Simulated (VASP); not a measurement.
**A VASP study of MnAs (r2SCAN): structure first, properties next**

Aim: relax MnAs with r2SCAN, compute its properties on that cell and hold them against experiment. The steps: magnetic order: ferromagnetic, magnetic order: antiferromagnetic within the cell, magnetic order: antiferromagnetic, q = (0, 0, 1/2), magnetic order: antiferromagnetic, q = (1/2, 1/2, 1/2), magnetic order: antiferromagnetic, q = (1/2, 1/2, 0), the orders side by side, full relaxation (r2SCAN), density, ELF and potential (r2SCAN), band structure (r2SCAN), density of states (r2SCAN), vibrations at Γ (r2SCAN), volume scan with r2SCAN and fit for r2SCAN. Left out of this account: 1 further run (relaxation: it shows nothing beyond the runs told). The start is a cell from a database of measured crystal structures.

Method: r2SCAN, spin-polarised from a ferromagnetic start; plane waves and PAW (Mn_pv, As), in the first sound run; inputs show where later runs differ, in VASP 6.6.1.

**What experiment says.**

For MnAs, hexagonal NiAs-type (alpha) (phase-pure powder from solid-state synthesis, 298 K), “Local Symmetry Deviation from the Average Structure of MnAs Revealed by Pair Distribution Function” (2024, pmc:11337163) gives, by synchrotron powder XRD, Rietveld: lattice constant a (a of hexagonal cell) 3.72132 ± 3e-05 Å [room-temperature average structure; PDF shows local orthorhombic distortion]; lattice constant c (c of hexagonal cell) 5.70548 ± 2e-05 Å [room-temperature average structure; PDF shows local orthorhombic distortion].

“Tunable Second-Order Structural Transition in As-Deficient MnAs” (2024, arxiv:2408.07781) quotes from earlier work for MnAs, hexagonal NiAs-type (stoichiometric single crystal from earlier work, 0 K): moment of Mn (saturation moment per Mn at 0 K, earlier single crystal) 3.4 ± 0.03 μB [literature value quoted from ref. [15]; 0 K value is necessarily extrapolated].

Most raw output is cut from this account.

The database entry behind the starting cell differs from later determinations by our own check (0.1 to 0.3 % short, probably kX units), so it need not match the best structure at ambient conditions.

### 1. Set-up

The structure is hexagonal, space group P6_3/mmc (No. 194). Conventional cell: a = 3.710 Å, b = 3.710 Å, c = 5.691 Å, α = 90.00°, β = 90.00°, γ = 120.00°. Mn has 6 As at 2.57 Å and 2 Mn at 2.85 Å nearest. Nearest to As lie 6 Mn at 2.57 Å. Farther neighbours are not listed.

As a file:

```cif
data_structure
_symmetry_space_group_name_H-M 'P 1'
_symmetry_Int_Tables_number 1
_cell_length_a 3.7100
_cell_length_b 3.7100
_cell_length_c 5.6910
_cell_angle_alpha 90.000
_cell_angle_beta 90.000
_cell_angle_gamma 120.000
_cell_volume 67.84
loop_
_atom_site_label
_atom_site_type_symbol
_atom_site_fract_x
_atom_site_fract_y
_atom_site_fract_z
_atom_site_occupancy
Mn1 Mn 0.00000 0.00000 0.00000 1
Mn2 Mn 0.00000 0.00000 0.50000 1
As3 As 0.33333 0.66667 0.25000 1
As4 As 0.66667 0.33333 0.75000 1
```

### 2. Magnetic order: ferromagnetic

The properties of a magnet depend on its order, so a few collinear patterns are compared first on the cell as listed, beginning with all moments parallel. r2SCAN adds the kinetic-energy density, costs more than a GGA and is run with LASPH.

File INCAR:

```
SYSTEM = MnAs
PREC = Accurate
ENCUT = 400
EDIFF = 1E-06
NELM = 100
ISMEAR = 0
SIGMA = 0.05
LREAL = .FALSE.
ALGO = Normal
METAGGA = R2SCAN
LASPH = .TRUE.
NBANDS = 31
ISPIN = 2
MAGMOM = 4 4 0 0
LMAXMIX = 4
LORBIT = 11
LWAVE = .FALSE.
LCHARG = .FALSE.
KPAR = 8
ISIF = 2
```

File POSCAR:

```
MnAs
1.0
    3.7100000000      0.0000000000      0.0000000000
   -1.8550000000      3.2129542480      0.0000000000
    0.0000000000      0.0000000000      5.6910000000
Mn As
2 2
Direct
    0.0000000000      0.0000000000      0.0000000000
    0.0000000000      0.0000000000      0.5000000000
    0.3333333333      0.6666666667      0.2500000000
    0.6666666667      0.3333333333      0.7500000000
```

File KPOINTS:

```
Automatic mesh
0
Gamma
7 7 4
0 0 0
```

PAW data sets: Mn_pv and As (PBE family, release 64).

Command:

```console
> mpirun -np 8 vasp_std
```

Run time: 30 s. Hardware: 8 MPI ranks of Intel Xeon Platinum 8259CL at 2.50GHz (Skylake/Cascade Lake), shared host; peak memory 1.7 GiB; 3.8 min of CPU time.

The k-mesh is coarse for a metal. The PAW data sets were made with PBE, which is usual practice but a small mismatch for other functionals.

Numbers from this step:

```yaml
scf_cycles: 16
electrons: 36
bands: 31
irreducible_k_points: 24
symmetry_operations: 24
free_energy_toten: -60.8476 eV
energy_at_zero_smearing: -60.8460 eV
fermi_energy: 7.001 eV
pressure: 1.763 GPa
moment_of_the_cell_from_the_last_line_of_the_log: 7.263 μB
metallic: yes
```

Spin moment in the PAW sphere by atom:

```tsv
atom	spin moment in the PAW sphere (μB)
Mn1	3.73
Mn2	3.73
As3	-0.16
As4	-0.16
```

The run ends ferromagnetic with a largest moment of 3.73 μB, and the mesh shows no gap.

### 3. Magnetic order: antiferromagnetic within the cell

This step: r2SCAN, spin-polarised from an antiferromagnetic start; plane waves and PAW (Mn_pv, As) (VASP 6.6.1).

Next, a pattern with opposite moments.

INCAR: that of step 2 with these lines changed.

```diff
@@ -11,5 +11,5 @@
 LASPH = .TRUE.
-NBANDS = 31
+NBANDS = 26
 ISPIN = 2
-MAGMOM = 4 4 0 0
+MAGMOM = 4 -4 0 0
 LMAXMIX = 4
```

POSCAR is that of step 2.

KPOINTS is that of step 2.

Command:

```console
> mpirun -np 8 vasp_std
```

The job ended after 33 s (8 MPI ranks; peak memory 1.7 GiB; 4.2 min of CPU time).

Numbers from this step:

- SCF cycles: 18
- bands: 26
- free energy (TOTEN): -60.5685 eV
- energy at zero smearing: -60.5674 eV
- Fermi energy: 6.636 eV
- pressure: -1.284 GPa

Spin moment in the PAW sphere by atom:

```tsv
atom	spin moment in the PAW sphere (μB)
Mn1	3.56
Mn2	-3.56
As3	0.00
As4	0.00
```

The energy lies +69.6 meV an atom from the first pattern. The run ends antiferromagnetic with a largest moment of 3.56 μB, and the mesh shows no gap.

### 4. Magnetic order: antiferromagnetic, q = (0, 0, 1/2)

System of this step: MnAs. The structure is hexagonal, space group P6_3/mmc (No. 194). The conventional cell has a = 3.710 Å, b = 3.710 Å, c = 5.691 Å, α = 90.00°, β = 90.00°, γ = 120.00°. Nearest to Mn lie 6 As at 2.57 Å and 2 Mn at 2.85 Å. Nearest to As lie 6 Mn at 2.57 Å. Farther neighbours are not listed.

Next, a pattern with opposite moments, which needs a doubled cell; q is given in the reciprocal vectors of the primitive cell.

INCAR: that of step 3 with these lines changed.

```diff
@@ -11,5 +11,5 @@
 LASPH = .TRUE.
-NBANDS = 26
+NBANDS = 48
 ISPIN = 2
-MAGMOM = 4 -4 0 0
+MAGMOM = 4 -4 4 -4 0 0 0 0
 LMAXMIX = 4
```

File POSCAR:

```
MnAs
1.0
    3.7100000000      0.0000000000      0.0000000000
   -1.8550000000      3.2129542480      0.0000000000
    0.0000000000      0.0000000000     11.3820000000
Mn As
4 4
Direct
    0.0000000000      0.0000000000      0.0000000000
    0.0000000000      0.0000000000      0.5000000000
    0.0000000000      0.0000000000      0.2500000000
    0.0000000000      0.0000000000      0.7500000000
    0.3333333333      0.6666666667      0.1250000000
    0.3333333333      0.6666666667      0.6250000000
    0.6666666667      0.3333333333      0.3750000000
    0.6666666667      0.3333333333      0.8750000000
```

File KPOINTS:

```
Automatic mesh
0
Gamma
7 7 2
0 0 0
```

Command:

```console
> mpirun -np 8 vasp_std
```

It took 76 s on 8 MPI ranks; peak memory 2.8 GiB; 10 min of CPU time.

Numbers from this step:

```yaml
scf_cycles: 20
electrons: 72
bands: 48
irreducible_k_points: 16
symmetry_operations: 12
free_energy_toten: -121.4799 eV
energy_at_zero_smearing: -121.4772 eV
fermi_energy: 6.819 eV
pressure: -0.4249 GPa
```

Spin moment in the PAW sphere by atom:

```tsv
atom	spin moment in the PAW sphere (μB)
Mn1	3.63
Mn2	-3.63
Mn3	3.63
Mn4	-3.63
As5	-0.17
As6	0.17
As7	0.00
As8	0.00
```

Force by atom:

```tsv
atom	x (eV/Å)	y (eV/Å)	z (eV/Å)	size
Mn1	0.000	0.000	-0.414	0.414
Mn2	0.000	0.000	-0.414	0.414
Mn3	0.000	0.000	0.414	0.414
Mn4	0.000	0.000	0.414	0.414
As5	0.000	0.000	0.000	0.000
As6	0.000	0.000	0.000	0.000
As7	0.000	0.000	0.000	0.000
As8	0.000	0.000	0.000	0.000
```

The energy lies +26.9 meV an atom from the first pattern. The run ends antiferromagnetic with a largest moment of 3.63 μB, and the mesh shows no gap.

### 5. Magnetic order: antiferromagnetic, q = (1/2, 1/2, 1/2)

INCAR is that of step 4.

File POSCAR:

```
MnAs
1.0
    7.4200000000      0.0000000000      0.0000000000
    1.8550000000      3.2129542480      0.0000000000
    3.7100000000      0.0000000000      5.6910000000
Mn As
4 4
Direct
    0.0000000000      0.0000000000      0.0000000000
    0.5000000000      0.0000000000      0.0000000000
    0.7500000000      0.0000000000      0.5000000000
    0.2500000000      0.0000000000      0.5000000000
    0.7083333333      0.6666666667      0.2500000000
    0.2083333333      0.6666666667      0.2500000000
    0.7916666667      0.3333333333      0.7500000000
    0.2916666667      0.3333333333      0.7500000000
```

File KPOINTS:

```
Automatic mesh
0
Gamma
7 7 7
0 0 0
```

Command:

```console
> mpirun -np 8 vasp_std
```

The job ended after 4.1 min (8 MPI ranks; peak memory 4.4 GiB; 32 min of CPU time).

This step gave:

| Quantity | Value |
| --- | --- |
| SCF cycles | 18 |
| irreducible k-points | 64 |
| symmetry operations | 4 |
| free energy (TOTEN) | -121.3246 eV |
| energy at zero smearing | -121.3217 eV |
| Fermi energy | 6.784 eV |
| pressure | 1.155 GPa |

Spin moment in the PAW sphere by atom:

```tsv
atom	spin moment in the PAW sphere (μB)
Mn1	3.65
Mn2	-3.65
Mn3	3.65
Mn4	-3.65
As5	-0.07
As6	0.07
As7	0.00
As8	0.00
```

Force by atom:

```tsv
atom	x (eV/Å)	y (eV/Å)	z (eV/Å)	size
Mn1	-0.164	0.094	-0.142	0.236
Mn2	-0.164	0.094	-0.142	0.236
Mn3	-0.164	0.094	0.142	0.236
Mn4	-0.164	0.094	0.142	0.236
As5	0.160	-0.092	0.000	0.184
As6	0.160	-0.092	0.000	0.184
As7	0.168	-0.097	0.000	0.193
As8	0.168	-0.097	0.000	0.193
```

The energy lies +46.3 meV an atom from the first pattern. The run ends antiferromagnetic with a largest moment of 3.65 μB, and the mesh shows no gap.

### 6. Magnetic order: antiferromagnetic, q = (1/2, 1/2, 0)

INCAR is that of step 5.

File POSCAR:

```
MnAs
1.0
    7.4200000000      0.0000000000      0.0000000000
    1.8550000000      3.2129542480      0.0000000000
    0.0000000000      0.0000000000      5.6910000000
Mn As
4 4
Direct
    0.0000000000      0.0000000000      0.0000000000
    0.5000000000      0.0000000000      0.0000000000
    0.0000000000      0.0000000000      0.5000000000
    0.5000000000      0.0000000000      0.5000000000
    0.8333333333      0.6666666667      0.2500000000
    0.3333333333      0.6666666667      0.2500000000
    0.1666666667      0.3333333333      0.7500000000
    0.6666666667      0.3333333333      0.7500000000
```

File KPOINTS:

```
Automatic mesh
0
Gamma
7 7 4
0 0 0
```

Command:

```console
> mpirun -np 8 vasp_std
```

The job ended after 2.8 min (8 MPI ranks; peak memory 3.8 GiB; 22 min of CPU time).

Numbers from this step:

* SCF cycles: 19
* irreducible k-points: 48
* symmetry operations: 8
* free energy (TOTEN): -121.2058 eV
* energy at zero smearing: -121.2036 eV
* Fermi energy: 6.809 eV
* pressure: -0.4735 GPa

Spin moment in the PAW sphere by atom:

```tsv
atom	spin moment in the PAW sphere (μB)
Mn1	3.59
Mn2	-3.59
Mn3	3.59
Mn4	-3.59
As5	-0.02
As6	0.02
As7	-0.02
As8	0.02
```

The energy lies +61.1 meV an atom from the first pattern. The run ends antiferromagnetic with a largest moment of 3.59 μB, and the mesh shows no gap.

### 7. The orders side by side

This step: collinear orders at r2SCAN; plane waves and PAW (VASP 6.6.1).

No new run; the numbers come from the runs before.

Patterns, by row:

```tsv
start	atoms	energy less that of the first (meV/atom)	largest site moment (μB)	end state
ferromagnetic	4	0	3.73	ferromagnetic
antiferromagnetic within the cell	4	69.6	3.56	antiferromagnetic
antiferromagnetic, q = (0, 0, 1/2)	8	26.9	3.63	antiferromagnetic
antiferromagnetic, q = (1/2, 1/2, 1/2)	8	46.3	3.65	antiferromagnetic
antiferromagnetic, q = (1/2, 1/2, 0)	8	61.1	3.59	antiferromagnetic
```

The session goes on in the lowest magnetic state found: ferromagnetic. The next one lies 26.9 meV an atom higher.

### 8. Full relaxation (r2SCAN)

This step: r2SCAN, spin-polarised from a ferromagnetic start; plane waves and PAW (Mn_pv, As) (VASP 6.6.1).

System of this step: MnAs. The structure is hexagonal, space group P6_3/mmc (No. 194). The conventional cell has a = 3.710 Å, b = 3.710 Å, c = 5.691 Å, α = 90.00°, β = 90.00°, γ = 120.00°. Mn has 6 As at 2.57 Å and 2 Mn at 2.85 Å nearest. As has 6 Mn at 2.57 Å nearest. Farther neighbours are not listed.

Properties are meant for the cell that this level of theory prefers, so cell and atoms are relaxed first (ISIF = 3) until forces and stress are small; EDIFFG sets the threshold.

INCAR: that of step 6 with these lines changed.

```diff
@@ -11,5 +11,5 @@
 LASPH = .TRUE.
-NBANDS = 48
+NBANDS = 31
 ISPIN = 2
-MAGMOM = 4 -4 4 -4 0 0 0 0
+MAGMOM = 3.73 3.73 -0.16 -0.16
 LMAXMIX = 4
@@ -19,2 +19,5 @@
 KPAR = 8
-ISIF = 2
+IBRION = 2
+NSW = 60
+ISIF = 3
+EDIFFG = -0.01
```

File POSCAR:

```
MnAs
1.0
    3.7100000000      0.0000000000      0.0000000000
   -1.8550000000      3.2129542480      0.0000000000
    0.0000000000      0.0000000000      5.6910000000
Mn As
2 2
Direct
    0.0000000000      0.0000000000      0.0000000000
    0.0000000000      0.0000000000      0.5000000000
    0.3333333333      0.6666666667      0.2500000000
    0.6666666667      0.3333333333      0.7500000000
```

File KPOINTS:

```
Automatic mesh
0
Gamma
6 6 4
0 0 0
```

Command:

```console
> mpirun -np 8 vasp_std
```

It took 2.1 min on 8 MPI ranks; peak memory 1.9 GiB; 17 min of CPU time.

The magnetic order is the lowest of the few collinear ones that converged above; longer or canted patterns were not tried. The run keeps the 24 symmetry operations of its start, so it cannot find a distortion of lower symmetry.

The steps of the relaxation:

```tsv
step	energy less that of the first step (eV)	largest force (eV/Å)	pressure (GPa)	volume (Å³)
1	0.0000	0.0000	0.59	67.84
2	-0.0033	0.0000	-0.28	68.45
3	-0.0034	0.0000	-0.50	68.64
4	-0.0051	0.0000	-0.19	68.38
5	-0.0052	0.0000	-0.06	68.29
```

```tsv
conventional cell, symmetrised	before	after	change
a (Å)	3.710	3.745	+0.9 %
b (Å)	3.710	3.745	+0.9 %
c (Å)	5.691	5.624	-1.2 %
volume (Å³/atom)	16.96	17.07	+0.7 %
```

The relaxed structure:

```xyz
4
Lattice="3.7445 0.0000 0.0000 -1.8723 3.2428 0.0000 0.0000 0.0000 5.6243" Properties=species:S:1:pos:R:3 pbc="T T T"
Mn    0.0000    0.0000    0.0000
Mn    0.0000    0.0000    2.8121
As    0.0000    2.1619    1.4061
As    1.8723    1.0809    4.2182
```

This step gave:

* electrons: 36
* bands: 31
* irreducible k-points: 21
* symmetry operations: 24
* free energy (TOTEN): -60.8453 eV
* energy at zero smearing: -60.8433 eV
* Fermi energy: 6.962 eV
* pressure: -0.06436 GPa
* moment of the cell, from the last line of the log: 7.083 μB
* SCF cycles over all ionic steps: 57

Spin moment in the PAW sphere by atom:

```tsv
atom	spin moment in the PAW sphere (μB)
Mn1	3.68
Mn2	3.68
As3	-0.18
As4	-0.18
```

It ends with forces that vanish by symmetry and a pressure of -0.06 GPa.

### 9. Density, ELF and potential (r2SCAN)

The relaxed cell gets a fresh self-consistent run, on a basis set for its own volume, to fix the density and to check the remaining stress.

INCAR: that of step 8 with these lines changed.

```diff
@@ -17,7 +17,5 @@
 LWAVE = .FALSE.
-LCHARG = .FALSE.
-KPAR = 8
-IBRION = 2
-NSW = 60
-ISIF = 3
-EDIFFG = -0.01
+LCHARG = .TRUE.
+ISIF = 2
+LELF = .TRUE.
+LVHAR = .TRUE.
```

File POSCAR:

```
MnAs
1.0
    3.7445020477      0.0000000000      0.0000000000
   -1.8722510239      3.2428338978      0.0000000000
    0.0000000000      0.0000000000      5.6242898679
Mn As
2 2
Direct
    0.0000000000      0.0000000000      0.0000000000
    0.0000000000      0.0000000000      0.5000000000
    0.3333333333      0.6666666667      0.2500000000
    0.6666666667      0.3333333333      0.7500000000
```

KPOINTS is that of step 8.

Command:

```console
> mpirun -np 8 vasp_std
```

Elapsed: 31 s, on 8 MPI ranks; peak memory 0.95 GiB; 4 min of CPU time.

With spin, VASP writes an ELF for each channel.

This step gave:

- SCF cycles: 16
- bands: 32
- free energy (TOTEN): -60.8472 eV
- energy at zero smearing: -60.8452 eV
- pressure: -0.02973 GPa

Valence electrons inside each PAW sphere by angular momentum. Sphere charges, by row:

```tsv
atom	s (e)	p (e)	d (e)	tot (e)
Mn1	0.299	6.251	4.993	11.54
Mn2	0.299	6.251	4.993	11.54
As3	1.234	1.576	0.045	2.856
As4	1.234	1.576	0.045	2.856
```

Spin density in the ac plane at fractional y = 0.000, with atoms of Mn within 0.2 Å of it.

Values in e/Å³, 21 rows by 14 columns, each cell a mean:
```
4.4 3.0 1.2 0.2 0.1 0.0 0.0 0.0 0.0 0.0 0.1 0.4 1.6 3.4
2.0 1.3 0.5 0.1 0.1 0.0 0.0 0.0 0.0 0.0 0.1 0.2 0.7 1.5
0.4 0.3 0.2 0.1 0.0 0.0 0.0 0.0 0.0 0.0 0.0 0.1 0.2 0.4
0.1 0.1 0.0 0.0 0.0 0.0 0.0 0.0 0.0 0.0 0.0 0.0 0.0 0.1
0.0 0.0 0.0 0.0 0.0 0.0 0.0 0.0 0.0 0.0 0.0 0.0 0.0 0.0
0.0 0.0 0.0 0.0 0.0 0.0 0.0 0.0 0.0 0.0 0.0 0.0 0.0 0.0
0.1 0.1 0.1 0.0 0.0 0.0 0.0 0.0 0.0 0.0 0.0 0.0 0.1 0.1
0.6 0.4 0.2 0.1 0.0 0.0 0.0 0.0 0.0 0.0 0.0 0.1 0.2 0.4
2.6 1.8 0.7 0.2 0.1 0.0 0.0 0.0 0.0 0.0 0.1 0.3 0.9 2.0
5.0 3.4 1.3 0.3 0.1 0.0 0.0 0.0 0.0 0.0 0.1 0.5 1.8 3.9
5.4 3.7 1.5 0.3 0.1 0.0 0.0 0.0 0.0 0.0 0.1 0.5 1.9 4.3
3.2 2.1 0.8 0.2 0.1 0.0 0.0 0.0 0.0 0.0 0.1 0.3 1.1 2.5
1.1 0.7 0.3 0.1 0.0 0.0 0.0 0.0 0.0 0.0 0.0 0.1 0.4 0.8
0.2 0.1 0.1 0.0 0.0 0.0 0.0 0.0 0.0 0.0 0.0 0.0 0.1 0.1
0.0 0.0 0.0 0.0 0.0 0.0 0.0 0.0 0.0 0.0 0.0 0.0 0.0 0.0
0.0 0.0 0.0 0.0 0.0 0.0 0.0 0.0 0.0 0.0 0.0 0.0 0.0 0.0
0.1 0.0 0.0 0.0 0.0 0.0 0.0 0.0 0.0 0.0 0.0 0.0 0.0 0.1
0.2 0.2 0.1 0.0 0.0 0.0 0.0 0.0 0.0 0.0 0.0 0.1 0.1 0.2
1.4 0.9 0.4 0.1 0.0 0.0 0.0 0.0 0.0 0.0 0.1 0.2 0.5 1.1
3.9 2.6 1.0 0.2 0.1 0.0 0.0 0.0 0.0 0.0 0.1 0.4 1.3 3.0
5.7 3.9 1.5 0.3 0.1 0.0 0.0 0.0 0.0 0.0 0.1 0.5 2.0 4.4
```
Columns run along a (3.7 Å), rows up along c (5.6 Å). Atoms in or near the plane, at fractional coordinates: Mn at (0.00, 0.00), Mn at (0.00, 0.50).

Electrostatic potential energy in the ac plane at fractional y = 0.000, with atoms of Mn within 0.2 Å of it. With pseudopotentials it is smooth inside the atoms' cores, unlike the true potential.

Values in eV, 21 rows by 14 columns, each cell a mean:
```
-50 -47 -36 -17  -4   0   1   1   1  -1  -5 -24 -40 -49
-42 -38 -27 -10  -2   0   1   1   1  -1  -3 -15 -30 -39
-26 -22 -12  -3  -1  -1  -1  -1  -1  -1  -1  -5 -15 -23
 -6  -5  -2  -1  -1  -1  -3  -3  -2  -1   0  -1  -3  -5
 -2  -1   0   0   0  -2  -3  -4  -3  -2   0   0   0  -1
 -2  -2  -1   0   0  -2  -3  -4  -3  -2   0   0  -1  -2
-10  -8  -4  -1  -1  -1  -2  -3  -2  -1  -1  -2  -5  -9
-29 -25 -15  -4  -1   0  -1  -1   0  -1  -2  -6 -17 -26
-45 -41 -30 -12  -3   0   1   1   1  -1  -3 -18 -34 -43
-51 -49 -38 -18  -4   0   1   1   1  -1  -6 -25 -41 -50
-51 -49 -39 -19  -4   0   1   1   1  -1  -6 -26 -42 -50
-48 -44 -32 -14  -3   0   1   1   1  -1  -4 -20 -36 -45
-35 -31 -21  -6  -2   0   0   0   0  -1  -2 -10 -24 -33
-14 -11  -5  -2  -1  -1  -2  -2  -2  -1  -1  -2  -6 -12
 -3  -2  -1   0  -1  -2  -3  -3  -3  -1   0   0  -1  -2
 -1  -1   0   0  -1  -2  -3  -4  -3  -2   0   0   0  -1
 -4  -3  -2  -1  -1  -2  -3  -3  -3  -1   0  -1  -2  -4
-19 -15  -8  -2  -1  -1  -1  -2  -1  -1  -1  -3 -10 -17
-38 -34 -23  -8  -2   0   0   0   0  -1  -2 -12 -26 -35
-49 -46 -35 -16  -3   0   1   1   1  -1  -5 -22 -38 -47
-51 -50 -39 -20  -5   0   1   1   1  -1  -6 -27 -43 -50
```
Columns run along a (3.7 Å; values clipped at the 3rd and 97th percentile), rows up along c (5.6 Å). Atoms in or near the plane, at fractional coordinates: Mn at (0.00, 0.00), Mn at (0.00, 0.50).

ELF of up spins in the ac plane at fractional y = 0.000, with atoms of Mn within 0.2 Å of it. It is the smooth field of the valence electrons, not physical close to the nuclei.

Ten even steps from '_' (0.01) to '@' (0.66), each cell a mean:
```
__::==--::----------::==--..
----==----==++++++==----==--
==------==**##%%##**==::----
::::::==**%%@@@@@@##++--::::
::::--++##@@@@@@@@%%**==--::
::::--++##@@@@@@@@%%**==--::
--::::--++%%@@@@%%##++--::::
====--::==**######++--::--==
::--==----========--::--==--
__..==--::----------::==--..
__..==--::--------::::==--__
..--==--::--======--::--==::
====--::--++******++------==
----::--++##%%%%%%##++--::--
::::--==##%%@@@@@@%%**==::::
::----++##@@@@@@@@%%**==--::
::::::==**%%@@@@@@%%**--::::
----::--++##%%%%%%**==::::--
--==------++****++==------==
..::==--::----==----::----..
__..==--::::------::::==--__
```
Columns run along a (3.7 Å), rows up along c (5.6 Å). Atoms in or near the plane, at fractional coordinates: Mn at (0.00, 0.00), Mn at (0.00, 0.50).

In this run the pressure is -0.03 GPa, small enough to go on.

(Continued in part 2 of 2.)

[Lines on the potential files, build, host, timing and source positions are cut from VASP's logs without a mark.]

[Logs are printed without paths, hosts, clocks, repeated set-up lines and the standing remarks that a program may print on its own settings, such as how far it seeks lower states.]

[Hosts, paths, dates, database ids (printed as entryN), source tags and the programs' standing remarks are cut or masked in the printed files.]

[A measured line is paired with the nearest computed mode of its activity, which favours agreement.]

[In band tables of VASP the shares of atoms and orbitals are scaled to a sum of 1 inside the atoms' spheres.]
